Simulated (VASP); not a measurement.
Ga2Cu, 3 atoms in the cell. Symmetry: P4/mmm, No. 123, tetragonal system. The conventional cell has a = 2.830 Å, b = 2.830 Å, c = 5.839 Å, α = 90.00°, β = 90.00°, γ = 90.00°. Ga (site symmetry 4mm) has 1 Ga at 2.39 Å and 4 Cu at 2.64 Å as nearest neighbours. Cu (site symmetry 4/mmm) has 8 Ga at 2.64 Å and 4 Cu at 2.83 Å as nearest neighbours. 

| Property | Result |
| --- | --- |
| Program | VASP 6.6.1 |
| Task | single point |
| Functional | PBE |
| Potentials or basis | VASP PAW PBE potentials, release 64 (Ga_d, Cu) |
| Cutoff | 520 eV |
| k mesh | 4 × 1 × 2 |
| Occupations | gaussian, width 0.1 eV |
| Spin | no spin polarisation |
| Dipole correction | no |
| Further INCAR settings | ALGO = Normal; EDIFF = 1e-06; NBANDS = 26; ISYM = 0 |

Potentials or basis: VASP PAW PBE potentials, release 64 (Ga_d, Cu).

Launch:

```bash
$ cat potpaw_PBE.64/Ga_d/POTCAR potpaw_PBE.64/Cu/POTCAR > POTCAR
$ mpirun -np 1 vasp_std > vasp.out
```

Hardware: 1 thread of Intel(R) Xeon(R) 6975P-C (Granite Rapids), on a shared host.

How long does it take, and how much memory?

Wall time 5.2 s on 1 thread of Intel(R) Xeon(R) 6975P-C (Granite Rapids), with other jobs on the host, peak memory 0.16 GiB. Counts: scf iterations 13, k points 6.
